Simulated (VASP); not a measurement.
# Ti3Sn (Fm-3m) in VASP: a series of runs

The runs below take Ti3Sn through single point, with PBEsol.

All numbers are computed with VASP 6.6.1; they aren't measurements. Logs are shortened: lines on timing, memory, paths and dates and some standing lists are left out, and cuts for length are marked.

### 1 Starting point

Symmetry: Fm-3m, No. 225, cubic system. The conventional cell has a = 6.610 Å, b = 6.610 Å, c = 6.610 Å, α = 90.00°, β = 90.00°, γ = 90.00°. Ti (site symmetry -43m) is surrounded by 4 Ti at 2.86 Å and 4 Sn at 2.86 Å. Ti (site symmetry m-3m) has 8 Ti at 2.86 Å as nearest neighbours. Sn (site symmetry m-3m) is surrounded by 8 Ti at 2.86 Å.

Measurements of this composition are mostly on another form, of space group No. 194.

### 2 Single point, PBEsol

File INCAR:

```
SYSTEM = Ti3Sn
PREC = Accurate ; ENCUT = 520
EDIFF = 1E-6 ; ISMEAR = -1
SIGMA = 0.15 ; LREAL = .FALSE.
LASPH = .TRUE. ; NELM = 80
ALGO = Normal ; ISIF = 2
LWAVE = .FALSE. ; LCHARG = .FALSE.
GGA = PS ; NBANDS = 33
```

File KPOINTS:

```
regular mesh
0
G
  6 6 6
  0 0 0
```

File POSCAR:

```
Ti3Sn
1.0
    0.0000000000      3.3052000000      3.3052000000
    3.3052000000      0.0000000000      3.3052000000
    3.3052000000      3.3052000000      0.0000000000
Ti Sn
3 1
Direct
    0.7500000000      0.7500000000      0.7500000000
    0.2500000000      0.2500000000      0.2500000000
    0.0000000000      0.0000000000      0.0000000000
    0.5000000000      0.5000000000      0.5000000000
```

Potentials or basis: VASP PAW PBE potentials, release 64 (Ti_sv, Sn_d).

Launch:

```console
> cat potpaw_PBE.64/Ti_sv/POTCAR potpaw_PBE.64/Sn_d/POTCAR > POTCAR
> mpirun -np 1 vasp_std > vasp.out
```

OUTCAR:

```text
SYSTEM = Ti3Sn
   PREC = Accurate
   ENCUT = 520
   EDIFF = 1E-6
   ISMEAR = -1
   LREAL = .FALSE.
   LASPH = .TRUE.
   NELM = 80
   ISIF = 2
   GGA = PS

 ion  position               nearest neighbor table
   1  0.750  0.750  0.750-   3 2.86   4 2.86   4 2.86   4 2.86   4 2.86   3 2.86   3 2.86   3 2.86

   2  0.250  0.250  0.250-   3 2.86   4 2.86   3 2.86   3 2.86   3 2.86   4 2.86   4 2.86   4 2.86

   3  0.000  0.000  0.000-   1 2.86   2 2.86   1 2.86   1 2.86   1 2.86   2 2.86   2 2.86   2 2.86
                             4 3.31   4 3.31   4 3.31   4 3.31   4 3.31   4 3.31
   4  0.500  0.500  0.500-   1 2.86   2 2.86   2 2.86   2 2.86   2 2.86   1 2.86   1 2.86   1 2.86
                             3 3.31   3 3.31   3 3.31   3 3.31   3 3.31   3 3.31

  LATTYP: Found a face centered cubic cell.
 ALAT       =     6.6104000000

  Lattice vectors:

 A1 = (   0.0000000000,   3.3052000000,   3.3052000000)
 A2 = (   3.3052000000,   0.0000000000,   3.3052000000)
 A3 = (   3.3052000000,   3.3052000000,   0.0000000000)

Analysis of symmetry for initial positions (statically):
=====================================================================
 Subroutine PRICEL returns:
 Original cell was already a primitive cell.

 Routine SETGRP: Setting up the symmetry group for a
 face centered cubic supercell.

 Subroutine GETGRP returns: Found 48 space group operations
 (whereof 48 operations were pure point group operations)
 out of a pool of 48 trial point group operations.

The static configuration has the point symmetry O_h .

Analysis of symmetry for dynamics (positions and initial velocities):
=====================================================================
 Subroutine PRICEL returns:
 Original cell was already a primitive cell.

 Routine SETGRP: Setting up the symmetry group for a
 face centered cubic supercell.

 Subroutine GETGRP returns: Found 48 space group operations
 (whereof 48 operations were pure point group operations)
 out of a pool of 48 trial point group operations.

The dynamic configuration has the point symmetry O_h .

 Subroutine INISYM returns: Found 48 space group operations
 (whereof 48 operations are pure point group operations),
 and found     1 'primitive' translations

----------------------------------------------------------------------------------------

                                     Primitive cell

  volume of cell :      72.2143

  direct lattice vectors                    reciprocal lattice vectors
     0.000000000  3.305200000  3.305200000    -0.151276776  0.151276776  0.151276776
     3.305200000  0.000000000  3.305200000     0.151276776 -0.151276776  0.151276776
     3.305200000  3.305200000  0.000000000     0.151276776  0.151276776 -0.151276776

  length of vectors
     4.674258666  4.674258666  4.674258666     0.262019062  0.262019062  0.262019062

  position of ions in fractional coordinates (direct lattice)
     0.750000000  0.750000000  0.750000000
     0.250000000  0.250000000  0.250000000
     0.000000000  0.000000000  0.000000000
     0.500000000  0.500000000  0.500000000

  ion indices of the primitive-cell ions
   primitive index   ion index
                 1           1
                 2           2
                 3           3
                 4           4

----------------------------------------------------------------------------------------

 KPOINTS: regular mesh

Automatic generation of k-mesh.
 Grid dimensions read from file:
 generate k-points for:    6    6    6

 Generating k-lattice:

  Cartesian coordinates                     Fractional coordinates (reciprocal lattice)
    -0.025212796  0.025212796  0.025212796     0.166666667  0.000000000  0.000000000
     0.025212796 -0.025212796  0.025212796     0.000000000  0.166666667  0.000000000
     0.025212796  0.025212796 -0.025212796     0.000000000  0.000000000  0.166666667

  Length of vectors
     0.043669844  0.043669844  0.043669844

  Shift w.r.t. Gamma in fractional coordinates (k-lattice)
     0.000000000  0.000000000  0.000000000

 Subroutine IBZKPT returns following result:
 ===========================================

 Found     16 irreducible k-points:

 Following reciprocal coordinates:
            Coordinates               Weight
  0.000000  0.000000  0.000000      1.000000
  0.166667  0.000000  0.000000      8.000000
  0.333333  0.000000  0.000000      8.000000
  0.500000  0.000000  0.000000      4.000000
  0.166667  0.166667  0.000000      6.000000
  0.333333  0.166667  0.000000     24.000000
[... 8 lines left out ...]
 -0.333333  0.333333  0.166667     24.000000
 -0.333333  0.500000  0.166667     12.000000
   k-points           NKPTS =     16   k-points in BZ     NKDIM =     16   number of bands    NBANDS=     33
   number of dos      NEDOS =    301   number of ions     NIONS =      4
   total plane-waves  NPLWV =  46656
   dimension x,y,z NGX =    36 NGY =   36 NGZ =   36
   dimension x,y,z NGXF=    72 NGYF=   72 NGZF=   72
   ions per type =               3   1
   NGX,Y,Z   is equivalent  to a cutoff of  12.80, 12.80, 12.80 a.u.
   NGXF,Y,Z  is equivalent  to a cutoff of  25.61, 25.61, 25.61 a.u.
 SYSTEM =  Ti3Sn
   PREC   = accura    normal or accurate (medium, high low for compatibility)
   ISTART =      0    job   : 0-new  1-cont  2-samecut
   ICHARG =      2    charge: 1-file 2-atom 10-const
   ISPIN  =      1    spin polarized calculation?
   LNONCOLLINEAR =      F non collinear calculations
   LSORBIT =      F    spin-orbit coupling
   LASPH  =      T    aspherical Exc in radial PAW
   ENCUT  =  520.0 eV  38.22 Ry    6.18 a.u.   8.69  8.69  8.69*2*pi/ulx,y,z
   NELM   =     80;   NELMIN=  2; NELMDL= -5     # of ELM steps
   EDIFF  = 0.1E-05   stopping-criterion for ELM
   LREAL  =      F    real-space projection
   EDIFFG = 0.1E-04   stopping-criterion for IOM
   NSW    =      0    number of steps for IOM
   IBRION =     -1    ionic relax: 0-MD 1-quasi-New 2-CG
   NFREE  =      0    steps in history (QN), initial steepest desc. (CG)
   ISIF   =      2    stress and relaxation
   ISYM   =      2    0-nonsym 1-usesym 2-fastsym
   POTIM  = 0.5000    time-step for ionic-motion
   TEBEG  =    0.0;   TEEND  =   0.0 temperature during run
   PSTRESS=    0.0 pullay stress
   NELECT =      50.0000    total number of electrons
   NUPDOWN=      -1.0000    fix difference up-down
   EMIN   =  10.00;   EMAX   =-10.00  energy-range for DOS
   EFERMI =   0.00;   METHOD = LEGACY
   ISMEAR =    -1;   SIGMA  =   0.15  broadening in eV -4-tet -1-fermi 0-gaus
   EFERMI_NEDOS =   21; number of points for ismear=-14 and -15
   IALGO  =     38    algorithm
   IMIX   =      4    mixing-type and parameters
     AMIX     =   0.40;   BMIX     =  1.00
     AMIX_MAG =   1.60;   BMIX_MAG =  1.00
  volume/ion in A,a.u.               =      18.05       121.83
  Fermi-wavevector in a.u.,A,eV,Ry     =   1.448295  2.736881 28.539022  2.097559
  Thomas-Fermi vector in A             =   2.566152
   LORBIT       =      0    0 simple, 1 ext, 2 COOP (PROOUT), +10 PAW based schemes
   GGA     = PS    functional components
   LHFCALC =     F    Hartree Fock is set to
   AEXX    =    0.0000 exact exchange contribution
   IVDW    =     0    specifies the selected vdW correction
   LEPSILON=     F    determine dielectric tensor
   LRPA    =     F    only Hartree local field effects (RPA)
 non-spin polarized calculation
  energy-cutoff  :      520.00
  volume of cell :       72.21
 maximum number of plane-waves:      1964
   NGX = 17   NGY = 17   NGZ = 17

 number of electron      49.9999985 magnetization

 Free energy of the ion-electron system (eV)
  ---------------------------------------------------
  ext. energy  EPLUGINS =         0.00000000
  ---------------------------------------------------
  free energy    TOTEN  =       -30.36383312 eV

  energy without entropy =      -29.90820063  energy(sigma->0) =      -30.13601687

 E-fermi :   9.1582     XC(G=0): -11.7295

 val. band max:        9.1450363090   @ k =  -0.1667   0.1667   0.0000
 cond. band min:       9.1772098910   @ k =   0.5000   0.1667   0.0000
 fundamental gap:      0.0321735820
 Fermi energy:         9.1581647236

 k-point     1 :       0.0000    0.0000    0.0000
  band No.  band energies     occupation
      1     -47.3415      2.00000
      2     -47.3001      2.00000
      3     -46.9927      2.00000
      4     -23.7436      2.00000
      5     -23.7436      2.00000
      6     -23.7436      2.00000
[... 25 lines left out ...]
     32      11.8095      0.00000
     33      11.8883      0.00000

 k-point     2 :       0.1667    0.0000    0.0000
  band No.  band energies     occupation
      1     -47.3371      2.00000
      2     -47.3019      2.00000
      3     -46.9954      2.00000
      4     -23.7739      2.00000
      5     -23.7582      2.00000
      6     -23.7582      2.00000
[... 25 lines left out ...]
     32      11.7760      0.00000
     33      11.9047      0.00000

 k-point     3 :       0.3333    0.0000    0.0000
  band No.  band energies     occupation
      1     -47.3266      2.00000
      2     -47.3069      2.00000
      3     -47.0009      2.00000
      4     -23.7764      2.00000
      5     -23.7764      2.00000
      6     -23.7758      2.00000
[... 25 lines left out ...]
     32      11.6932      0.00000
     33      11.6932      0.00000

 k-point     4 :       0.5000    0.0000    0.0000
  band No.  band energies     occupation
      1     -47.3173      2.00000
      2     -47.3135      2.00000
      3     -47.0038      2.00000
      4     -23.7837      2.00000
      5     -23.7837      2.00000
      6     -23.7589      2.00000
[... 25 lines left out ...]
     32      11.6663      0.00000
     33      11.6951      0.00000

 k-point     5 :       0.1667    0.1667    0.0000
  band No.  band energies     occupation
      1     -47.3358      2.00000
      2     -47.3023      2.00000
      3     -46.9963      2.00000
      4     -23.7883      2.00000
      5     -23.7883      2.00000
      6     -23.7304      2.00000
[... 316 lines left out ...]
 k-point    14 :       0.5000    0.3333    0.1667
  band No.  band energies     occupation
      1     -47.3208      2.00000
      2     -47.3089      2.00000
      3     -47.0048      2.00000
      4     -23.8349      2.00000
      5     -23.7972      2.00000
      6     -23.7651      2.00000
[... 25 lines left out ...]
     32      11.7709      0.00000
     33      11.9284      0.00000

 k-point    15 :      -0.3333    0.3333    0.1667
  band No.  band energies     occupation
      1     -47.3143      2.00000
      2     -47.3134      2.00000
      3     -47.0068      2.00000
      4     -23.8455      2.00000
      5     -23.7799      2.00000
      6     -23.7645      2.00000
[... 25 lines left out ...]
     32      11.5221      0.00000
     33      11.8167      0.00000

 k-point    16 :      -0.3333    0.5000    0.1667
  band No.  band energies     occupation
      1     -47.3156      2.00000
      2     -47.3111      2.00000
      3     -47.0079      2.00000
      4     -23.8598      2.00000
      5     -23.8098      2.00000
      6     -23.7614      2.00000
[... 25 lines left out ...]
     32      11.3882      0.00000
     33      11.6407      0.00000

------------------------ aborting loop because EDIFF is reached ----------------------------------------

  FORCE on cell =-STRESS in cart. coord.  units (eV):
  Direction    XX          YY          ZZ          XY          YZ          ZX
  --------------------------------------------------------------------------------------
  -------------------------------------------------------------------------------------
  Total       -2.1937885     -2.1937885     -2.1937885      0.0000000      0.0000000     -0.0000000
  in kB      -48.6723260    -48.6723260    -48.6723260      0.0000000      0.0000000     -0.0000000
  external PRESSURE =     -48.6723260 kB  Pullay stress =       0.0000000 kB

 VOLUME and BASIS-vectors are now :
 -----------------------------------------------------------------------------
  energy-cutoff  :      520.00
  volume of cell :       72.21
      direct lattice vectors                 reciprocal lattice vectors
     0.000000000  3.305200000  3.305200000    -0.151276776  0.151276776  0.151276776
     3.305200000  0.000000000  3.305200000     0.151276776 -0.151276776  0.151276776
     3.305200000  3.305200000  0.000000000     0.151276776  0.151276776 -0.151276776

 POSITION                                       TOTAL-FORCE (eV/Angst)
 -----------------------------------------------------------------------------------
      4.95780      4.95780      4.95780        -0.000000     -0.000000      0.000000
      1.65260      1.65260      1.65260         0.000000      0.000000     -0.000000
      0.00000      0.00000      0.00000        -0.000000     -0.000000     -0.000000
      3.30520      3.30520      3.30520        -0.000000     -0.000000     -0.000000
 -----------------------------------------------------------------------------------
    total drift:                                0.000000      0.000000      0.000000

  FREE ENERGIE OF THE ION-ELECTRON SYSTEM (eV)
  ---------------------------------------------------
  free  energy   TOTEN  =       -30.3638331160 eV

  energy  without entropy=      -29.9082006327  energy(sigma->0) =      -30.13601687
```

Wall time 50 s (1 thread of Intel Xeon 6975P-C, shared host); peak memory 0.21 GiB.

What came out:

```yaml
Free_energy: -30.3638 eV
Pressure: -4.9 GPa
Band_gap_on_the_k_mesh: none (metal or under the smearing width)
```

Caveat: the PAW data sets were made with another functional, which shifts forces and pressure a little.

### 3 Single point, PBEsol

File INCAR:

```
SYSTEM = Ti3Sn
  ALGO = Normal
  EDIFF = 1E-6
  ENCUT = 520
  GGA = PS
  ISIF = 2
  ISMEAR = -1
  LASPH = .TRUE.
  LCHARG = .FALSE.
  LREAL = .FALSE.
  LWAVE = .FALSE.
  NBANDS = 33
  NELM = 100
  PREC = Accurate
  SIGMA = 0.15
```

File KPOINTS:

```
k-points
0
G
  6 6 6
  0 0 0
```

POSCAR: that of step 2 with these lines changed.

```diff
@@ -9,3 +9,3 @@
     0.7500000000      0.7500000000      0.7500000000
-    0.2500000000      0.2500000000      0.2500000000
+    0.2802553552      0.2197446448      0.2197446448
     0.0000000000      0.0000000000      0.0000000000
```

Potentials or basis: VASP PAW PBE potentials, release 64 (Ti_sv, Sn_d).

Launch:

```console
> cat potpaw_PBE.64/Ti_sv/POTCAR potpaw_PBE.64/Sn_d/POTCAR > POTCAR
> mpirun -np 1 vasp_std > vasp.out
```

Run time: 2.1 min. Hardware: 1 thread of Intel Xeon 6975P-C, shared host; peak memory 0.26 GiB.

The run converged. Its results:

* Free energy: -30.2540 eV
* Pressure: -4.0 GPa
* Largest force: 1.074 eV/Å
* Band gap on the k mesh: none (metal or under the smearing width)

Forces on the atoms (eV/Å):
```
Ti   0.077  0.000  0.000
Ti   1.074  0.000  0.000
Ti  -0.328  0.000  0.000
Sn  -0.823  0.000  0.000
```

Stress tensor (GPa, compression positive):
```
-4.58  0.00  0.00
 0.00 -3.78 -2.52
 0.00 -2.52 -3.78
```

Levels at points of the mesh, in eV from the Fermi level:
| k point | band 22 | band 23 | band 24 | band 25 | band 26 | band 27 | band 28 | band 29 |
| --- | --- | --- | --- | --- | --- | --- | --- | --- |
| (0.00, 0.00, 0.00) | -1.56 | -1.51 | -0.16 | -0.09 | 0.01 | 1.57 | 1.87 | 2.29 |
| (0.50, 0.00, 0.00) | -0.71 | -0.61 | -0.50 | -0.29 | -0.15 | 0.64 | 0.86 | 1.20 |
| (0.00, 0.50, 0.00) | -0.46 | -0.42 | -0.26 | -0.25 | -0.06 | 0.46 | 0.64 | 0.97 |
| (0.50, 0.50, 0.00) | -1.81 | -1.79 | -0.40 | -0.21 | -0.09 | 0.74 | 0.85 | 1.27 |
| (0.00, 0.50, 0.50) | -1.90 | -1.77 | -0.34 | -0.09 | -0.07 | 0.81 | 0.82 | 1.08 |

Caveat: the PAW data sets were made with another functional, which shifts forces and pressure a little.

### 4 Single point, PBEsol

File INCAR:

```
SYSTEM = Ti3Sn
PREC = Accurate ; ENCUT = 520
EDIFF = 1E-7 ; ISMEAR = -1
SIGMA = 0.15 ; LREAL = .FALSE.
LASPH = .TRUE. ; NELM = 60
ALGO = Normal ; ISIF = 2
LWAVE = .FALSE. ; LCHARG = .FALSE.
GGA = PS ; NBANDS = 33
```

File KPOINTS:

```
Automatic mesh
0
G
  6 6 6
  0 0 0
```

POSCAR: that of step 3 with these lines changed.

```diff
@@ -9,3 +9,3 @@
     0.7500000000      0.7500000000      0.7500000000
-    0.2802553552      0.2197446448      0.2197446448
+    0.2651276776      0.2348723224      0.2348723224
     0.0000000000      0.0000000000      0.0000000000
```

Launch:

```console
> cat potpaw_PBE.64/Ti_sv/POTCAR potpaw_PBE.64/Sn_d/POTCAR > POTCAR
> mpirun -np 1 vasp_std > vasp.out
```

Run time: 2.5 min. Hardware: 1 thread of Intel Xeon 6975P-C, shared host; peak memory 0.26 GiB.

The run converged. Its results:

```
Free energy            : -30.3359 eV
Pressure               : -4.7 GPa
Largest force          : 0.555 eV/Å
Band gap on the k mesh : none (metal or under the smearing width)
```

Forces in eV/Å, atoms in the order of the input:
```
Ti   0.041  0.000  0.000
Ti   0.555  0.000  0.000
Ti  -0.181  0.000  0.000
Sn  -0.415  0.000  0.000
```

Stress tensor (GPa, compression positive):
```
-4.79  0.00  0.00
 0.00 -4.58 -1.24
 0.00 -1.24 -4.58
```

Levels at points of the mesh, in eV from the Fermi level:
| k point | band 23 | band 24 | band 25 | band 26 | band 27 | band 28 |
| --- | --- | --- | --- | --- | --- | --- |
| (0.00, 0.00, 0.00) | -1.54 | -0.12 | -0.09 | -0.04 | 1.76 | 1.97 |
| (0.50, 0.00, 0.00) | -0.54 | -0.47 | -0.23 | -0.16 | 0.59 | 0.86 |
| (0.00, 0.50, 0.00) | -0.44 | -0.35 | -0.22 | -0.12 | 0.48 | 0.76 |
| (0.50, 0.50, 0.00) | -1.83 | -0.35 | -0.16 | -0.13 | 0.81 | 0.85 |
| (0.00, 0.50, 0.50) | -1.80 | -0.33 | -0.13 | -0.12 | 0.84 | 0.84 |

Caveat: the PAW data sets were made with another functional, which shifts forces and pressure a little.

[end of part 1 of 3]
